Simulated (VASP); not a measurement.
# BN with r2SCAN: from relaxation to properties

How well does r2SCAN reproduce what experiment finds for BN? The cell is relaxed first, and properties follow on it. The steps: relaxing cell and atoms (r2SCAN), second relaxation, single point with fields (r2SCAN), bands along the symmetry lines (r2SCAN), total and projected DOS (r2SCAN), vibrations at Γ (r2SCAN), independent-particle dielectric function (r2SCAN), optical spectrum (r2SCAN) and self-consistent run (r2SCAN), changed input. The start is a cell from a database of measured crystal structures.

Program: VASP 6.6.1. Level of theory: r2SCAN; plane waves and PAW (B, N). Results are calculated unless marked as measured.

**Measured values to reproduce.**

For BN, hexagonal layered, AA' stacking (commercial high-purity powder, 300 K), “Anisotropic thermo-mechanical response of layered hexagonal boron nitride and black phosphorus: application as a simultaneous pressure and temperature sensor” (2023, arxiv:2307.07533) gives, by synchrotron powder XRD, Le Bail: lattice constant a (a at 300 K) 2.5069 ± 0.0002 Å [300 K value from polynomial fit to temperature-dependent data]; lattice constant c (c at 300 K) 6.6706 ± 0.0007 Å [300 K value from linear fit to temperature-dependent data].

“Low frequency Raman spectroscopy of few-atomic-layer thick hBN crystals” (2017, arxiv:1705.01298) reports for BN, hexagonal (hBN), by micro-Raman, 514.5 nm (HPHT-grown single crystal, 300 K): Raman mode (E2g low-frequency interlayer shear mode) 52.5 cm⁻¹; Raman mode (E2g high-frequency in-plane mode) 1366 cm⁻¹.

The database entry behind the starting cell differs from later determinations by our own check (about 0.3 % short, minor phase), so it need not match the best structure at ambient conditions.

## Step 1: Set-up

Before any relaxation, the start is as follows. The structure is hexagonal, space group P6_3/mmc (No. 194). The conventional cell has a = 2.498 Å, b = 2.498 Å, c = 6.636 Å, α = 90.00°, β = 90.00°, γ = 120.00°. B has 3 N at 1.44 Å nearest. Nearest to N lie 3 B at 1.44 Å. Farther neighbours and most contacts between anions are not listed.

## Step 2: Relaxing cell and atoms (r2SCAN)

The start need not lie at this functional's minimum. ISIF = 3 frees volume, shape and positions, and EDIFFG sets the threshold on forces and stress at which the search stops. r2SCAN adds the kinetic-energy density, costs more than a GGA and is run with LASPH.

Input file INCAR:

```
SYSTEM = BN
PREC = Accurate
ENCUT = 520
EDIFF = 1E-06
NELM = 100
ISMEAR = 0
SIGMA = 0.05
LREAL = .FALSE.
ALGO = Normal
METAGGA = R2SCAN
LASPH = .TRUE.
NBANDS = 14
LORBIT = 11
LWAVE = .FALSE.
LCHARG = .FALSE.
KPAR = 4
IBRION = 2
NSW = 60
ISIF = 3
EDIFFG = -0.01
```

Input file POSCAR:

```
BN
1.0
    2.4982400000      0.0000000000      0.0000000000
   -1.2491200000      2.1635393048      0.0000000000
    0.0000000000      0.0000000000      6.6357000000
B N
2 2
Direct
    0.3333333333      0.6666666667      0.2500000000
    0.6666666667      0.3333333333      0.7500000000
    0.3333333333      0.6666666667      0.7500000000
    0.6666666667      0.3333333333      0.2500000000
```

Input file KPOINTS:

```
Automatic mesh
0
Gamma
9 9 3
0 0 0
```

The projector-augmented-wave data sets are B and N (PBE family, release 64).

Command:

```
$ mpirun -np 4 vasp_std
```

The log of the run:

```text
[banner, memory and clock lines left out]
running    4 mpi-ranks, on    1 nodes
 distrk:  each k-point on    1 cores,    4 groups
 distr:  one band on    1 cores,    1 groups

 POSCAR found type information on POSCAR B N
 POSCAR found :  2 types and       4 ions
|                                                                             |
|               ----> ADVICE to this user running VASP <----                  |
|                                                                             |
|     You enforced a specific xc type in the INCAR file but a different       |
|     [... a line on the potential file left out ...]
|     I HOPE YOU KNOW WHAT YOU ARE DOING!                                     |
|                                                                             |

 LDA part: xc-table for (None), standard interpolation
 POSCAR, INCAR and KPOINTS ok, starting setup
 FFT: planning ... GRIDC
 FFT: planning ... GRID_SOFT
 FFT: planning ... GRID
 WAVECAR not read
 entering main loop
       N       E                     dE             d eps       ncg     rms          rms(c)
DAV:   1     0.484811576019E+02    0.48481E+02   -0.84131E+03   680   0.109E+03
DAV:   2    -0.427600480895E+02   -0.91241E+02   -0.81005E+02   952   0.250E+02
DAV:   3    -0.466657305524E+02   -0.39057E+01   -0.38735E+01   888   0.507E+01
DAV:   4    -0.466983060566E+02   -0.32576E-01   -0.32571E-01   762   0.522E+00
DAV:   5    -0.466986693289E+02   -0.36327E-03   -0.36283E-03   906   0.525E-01    0.110E+01
DAV:   6    -0.387413936024E+02    0.79573E+01   -0.41598E+00   834   0.162E+01    0.551E+00
DAV:   7    -0.386117573552E+02    0.12964E+00   -0.97771E-01   828   0.757E+00    0.303E+00
DAV:   8    -0.385961311615E+02    0.15626E-01   -0.16927E-01   816   0.322E+00    0.471E-01
DAV:   9    -0.385908370770E+02    0.52941E-02   -0.23768E-02   876   0.137E+00    0.157E-01
DAV:  10    -0.385914674332E+02   -0.63036E-03   -0.15343E-03   738   0.338E-01    0.104E-01
DAV:  11    -0.385915377353E+02   -0.70302E-04   -0.34263E-04   780   0.170E-01    0.169E-02
DAV:  12    -0.385915483088E+02   -0.10574E-04   -0.24332E-05   828   0.431E-02    0.542E-03
DAV:  13    -0.385915482804E+02    0.28477E-07   -0.15202E-06   672   0.109E-02
   1 F= -.38591548E+02 E0= -.38591548E+02  d E =-.385915E+02
 curvature:   0.00 expect dE= 0.000E+00 dE for cont linesearch  0.000E+00
 trial: gam= 0.00000 g(F)=  0.379E-48 g(S)=  0.495E-02 ort = 0.000E+00 (trialstep = 0.100E+01)
 search vector abs. value=  0.495E-02
 bond charge predicted
       N       E                     dE             d eps       ncg     rms          rms(c)
DAV:   1    -0.385931351840E+02   -0.15869E-02   -0.13689E-01   774   0.356E+00    0.480E-01
DAV:   2    -0.385896016693E+02    0.35335E-02   -0.91913E-03   798   0.881E-01    0.169E-01
DAV:   3    -0.385894726400E+02    0.12903E-03   -0.13466E-03   774   0.285E-01    0.589E-02
DAV:   4    -0.385894434945E+02    0.29146E-04   -0.72910E-05   846   0.797E-02    0.243E-02
DAV:   5    -0.385894397419E+02    0.37526E-05   -0.85096E-06   798   0.263E-02    0.539E-03
DAV:   6    -0.385894397099E+02    0.31974E-07   -0.59877E-07   414   0.716E-03
   2 F= -.38589440E+02 E0= -.38589440E+02  d E =0.210857E-02
[...]
3 F= -.38592393E+02 E0= -.38592393E+02  d E =-.844302E-03
[...]
4 F= -.38592627E+02 E0= -.38592627E+02  d E =-.234812E-03
[...]
5 F= -.38593194E+02 E0= -.38593194E+02  d E =-.801580E-03
 curvature:  -2.48 expect dE=-0.261E-03 dE for cont linesearch -0.255E-03
 ZBRENT: increasing intervall
 opt :   8.6965  next Energy=   -38.593706 (dE=-0.131E-02)
 bond charge predicted
       N       E                     dE             d eps       ncg     rms          rms(c)
DAV:   1    -0.386082356684E+02   -0.15041E-01   -0.48637E-01   684   0.559E+00    0.597E-01
DAV:   2    -0.385966283335E+02    0.11607E-01   -0.15355E-02   744   0.115E+00    0.267E-01
DAV:   3    -0.385940459659E+02    0.25824E-02   -0.57115E-03   828   0.564E-01    0.958E-02
DAV:   4    -0.385937692981E+02    0.27667E-03   -0.56845E-04   828   0.216E-01    0.287E-02
DAV:   5    -0.385937343132E+02    0.34985E-04   -0.97357E-05   828   0.784E-02    0.110E-02
DAV:   6    -0.385937342521E+02    0.61133E-07   -0.47100E-06   762   0.215E-02
   6 F= -.38593734E+02 E0= -.38593734E+02  d E =-.134167E-02
 curvature:  -4.98 expect dE=-0.249E-04 dE for cont linesearch -0.104E-04
 trial: gam=-0.04619 g(F)=  0.153E-47 g(S)=  0.499E-05 ort = 0.251E-04 (trialstep = 0.244E+01)
 search vector abs. value=  0.332E-05
 reached required accuracy - stopping structural energy minimisation
```

It took 47 s on 4 MPI ranks of Intel Xeon 6975P-C (Granite Rapids), shared host; peak memory 0.6 GiB.

The logs omit lines about the potential files and the build; timing stands in the text.

Parts of OUTCAR (step 2):

```text
ion  position               nearest neighbor table
   1  0.333  0.667  0.250-   4 1.44   4 1.44   4 1.44
   2  0.667  0.333  0.750-   3 1.44   3 1.44   3 1.44
   3  0.333  0.667  0.750-   2 1.44   2 1.44   2 1.44
   4  0.667  0.333  0.250-   1 1.44   1 1.44   1 1.44

  LATTYP: Found a hexagonal cell.
 ALAT       =     2.4982400000
 C/A-ratio  =     2.6561499296

 Subroutine GETGRP returns: Found 24 space group operations
 (whereof 12 operations were pure point group operations)

The static configuration has the point symmetry D_3d.
 The point group associated with its full space group is D_6h.

 Found     24 irreducible k-points:

   k-points           NKPTS =     24   k-points in BZ     NKDIM =     24   number of bands    NBANDS=     14

   dimension x,y,z NGX =    20 NGY =   20 NGZ =   50
   dimension x,y,z NGXF=    40 NGYF=   40 NGZF=  100

   ENCUT  =  520.0 eV  38.22 Ry    6.18 a.u.   4.65  4.65 12.34*2*pi/ulx,y,z

   NELECT =      16.0000    total number of electrons

 k-points in reciprocal lattice and weights: Automatic mesh
   0.00000000  0.00000000  0.00000000       0.004
   0.11111111  0.00000000  0.00000000       0.025
   0.22222222  0.00000000  0.00000000       0.025
   0.33333333  0.00000000  0.00000000       0.025
   0.44444444  0.00000000  0.00000000       0.025
   0.11111111  0.11111111  0.00000000       0.025
   0.22222222  0.11111111  0.00000000       0.049
   0.33333333  0.11111111  0.00000000       0.049
   0.44444444  0.11111111  0.00000000       0.025
[...]
0.33333333  0.22222222  0.33333333       0.099
   0.33333333  0.33333333  0.33333333       0.016

 average (electrostatic) potential at core
       1 -30.6522       2 -30.6522       3 -67.9609       4 -67.9609

 E-fermi :   2.1342

 k-point     1 :       0.0000    0.0000    0.0000
  band No.  band energies     occupation
    ...
      4      -2.4038      2.00000
      5       0.5386      2.00000
      6       0.5386      2.00000
      7       0.5715      2.00000
      8       0.5715      2.00000
      9       7.4076      0.00000
     10      12.7510      0.00000
     11      14.2101      0.00000
     12      14.2101      0.00000
     13      14.3261      0.00000
    ...

 k-point     2 :       0.1111    0.0000    0.0000
  band No.  band energies     occupation
    ...
      4      -2.0921      2.00000
      5      -0.4702      2.00000
      6      -0.4423      2.00000
      7       0.0755      2.00000
      8       0.1148      2.00000
      9       7.8477      0.00000
     10      12.6196      0.00000
     11      13.9300      0.00000
     12      14.2256      0.00000
     13      15.2376      0.00000
    ...

 k-point     3 :       0.2222    0.0000    0.0000
  band No.  band energies     occupation
    ...
      4      -2.7794      2.00000
      5      -2.7333      2.00000
      6      -1.1949      2.00000
      7      -0.9091      2.00000
      8      -0.8604      2.00000
      9       8.9640      0.00000
     10      11.8160      0.00000
     11      12.8221      0.00000
     12      13.3614      0.00000
     13      14.0805      0.00000
    ...

  Total        0.0108230      0.0108230      0.0134071      0.0000000      0.0000000      0.0000000
  in kB        0.4736918      0.4736918      0.5867923      0.0000000      0.0000000      0.0000000
  external PRESSURE =       0.5113920 kB  Pullay stress =       0.0000000 kB

  energy-cutoff  :      520.00
  volume of cell :       36.61
      direct lattice vectors                 reciprocal lattice vectors
     2.502375432  0.000000000  0.000000000     0.399620292  0.230720883  0.000000000
    -1.251187716  2.167120694  0.000000000     0.000000000  0.461441766  0.000000000
     0.000000000 -0.000000000  6.750360263     0.000000000  0.000000000  0.148140242

 POSITION                                       TOTAL-FORCE (eV/Angst)
 -----------------------------------------------------------------------------------
     -0.00000      1.44475      1.68759        -0.000000     -0.000000      0.000000
      1.25119      0.72237      5.06277        -0.000000      0.000000      0.000000
     -0.00000      1.44475      5.06277         0.000000      0.000000      0.000000
      1.25119      0.72237      1.68759        -0.000000     -0.000000      0.000000
 -----------------------------------------------------------------------------------
    total drift:                                0.000000     -0.000000      0.000000

  FREE ENERGIE OF THE ION-ELECTRON SYSTEM (eV)
  ---------------------------------------------------
  free  energy   TOTEN  =       -38.5937342521 eV

  energy  without entropy=      -38.5937342521  energy(sigma->0) =      -38.59373425

 reached required accuracy - stopping structural energy minimisation

 total charge
# of ion       s       p       d       tot
------------------------------------------
    1        0.745   1.404   0.000   2.149
    2        0.745   1.404   0.000   2.149
    3        1.238   2.824   0.000   4.062
    4        1.238   2.824   0.000   4.062
--------------------------------------------------
tot          3.968   8.455   0.000  12.423

[... 3 further parts left out ...]
```

The gap is read on the k-mesh alone, so it is an upper bound where the band edges lie off the mesh. The bonds form layers, held to each other by dispersion, which r2SCAN holds only at short range, so the spacing between them may come out too wide. The PAW data sets were made with PBE, which is usual practice but a small mismatch for other functionals. The run keeps the 24 symmetry operations of its start, so it cannot find a distortion of lower symmetry.

Step by step:

```csv
step,energy less that of the first step (eV),largest force (eV/Å),pressure (GPa),volume (Å³)
1,0.0000,0.0000,1.54,35.87
2,0.0021,0.0000,-2.40,36.32
3,-0.0008,0.0000,0.15,36.02
4,-0.0011,0.0000,0.13,36.08
5,-0.0016,0.0000,0.10,36.26
6,-0.0022,0.0000,0.05,36.61
```

```csv
"conventional cell, symmetrised",before,after,change
a (Å),2.498,2.502,+0.2 %
b (Å),2.498,2.502,+0.2 %
c (Å),6.636,6.750,+1.7 %
volume (Å³/atom),8.97,9.15,+2.1 %
```

The relaxed structure:

```xyz
4
Lattice="2.5024 0.0000 0.0000 -1.2512 2.1671 0.0000 0.0000 0.0000 6.7504" Properties=species:S:1:pos:R:3 pbc="T T T"
B     0.0000    1.4447    1.6876
B     1.2512    0.7224    5.0628
N     0.0000    1.4447    5.0628
N     1.2512    0.7224    1.6876
```

A gap read on the k-mesh alone can miss the band edges.

This step gave:

```
electrons                       : 16
bands                           : 14
irreducible k-points            : 24
symmetry operations             : 24
free energy (TOTEN)             : -38.59 eV
Fermi energy                    : 2.134 eV
pressure                        : 0.05114 GPa
metallic                        : no
valence top at k                : 0.3333, 0.3333, 0.3333
conduction bottom at k          : 0.4444, 0.1111, 0
least direct gap at k           : 0.4444, 0.1111, 0
SCF cycles over all ionic steps : 42
gap on the k-mesh               : 5.053 eV
least direct gap on the k-mesh  : 5.372 eV
```

It ends with forces that vanish by symmetry and a pressure of 0.05 GPa. The volume lies +2.1 % from that of the database's start.

(Continued in part 2 of 5.)

[Lines on the potential files, build, host, timing and source positions are cut from VASP's logs without a mark.]

[Logs are printed without paths, hosts, clocks, repeated set-up lines and the standing remarks that a program may print on its own settings, such as how far it seeks lower states.]

[Hosts, paths, dates, database ids (printed as entryN), source tags and the programs' standing remarks are cut or masked in the printed files.]

[A measured line is paired with the nearest computed mode of its activity, which favours agreement.]

[In band tables of VASP the shares of atoms and orbitals are scaled to a sum of 1 inside the atoms' spheres.]
